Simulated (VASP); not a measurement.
# TlS: single point with r2SCAN

The system is TlS.

```
Tl S
1.0
     3.59564    0.00000    0.00000
     0.00000    3.59564    0.00000
     0.00000    0.00000    3.59564
Tl S
1 1
Direct
  0.50000 0.50000 0.50000
  0.00000 0.00000 0.00000
```

```
Program             : VASP 6.6.1
Task                : single point
Functional          : r2SCAN
Potentials or basis : VASP PAW PBE potentials, release 64 (Tl_d, S)
Cutoff              : 550 eV
k mesh              : 7 × 7 × 7
Occupations         : gaussian, width 0.15 eV
Spin                : no spin polarisation
```

```yaml
Pressure: -1.2 GPa
Band_gap_on_the_k_mesh: zero (an odd number of electrons rules out a gap without spin polarisation)
```

Levels at points of the mesh, in eV from the Fermi level:
```tsv
k point	band 5	band 6	band 7	band 8	band 9	band 10	band 11	band 12	band 13	band 14
(0.00, 0.00, 0.00)	-10.76	-10.76	-4.05	-1.15	-1.15	-1.15	7.33	7.33	9.73	9.73
```

Wall time 97 s on 1 thread of Intel Xeon 8259CL, on a shared host, peak memory 0.17 GiB.

Caveat: the PAW data sets were made with another functional, which shifts forces and pressure a little; spin-orbit coupling is left out, which moves the levels of the heavy elements.
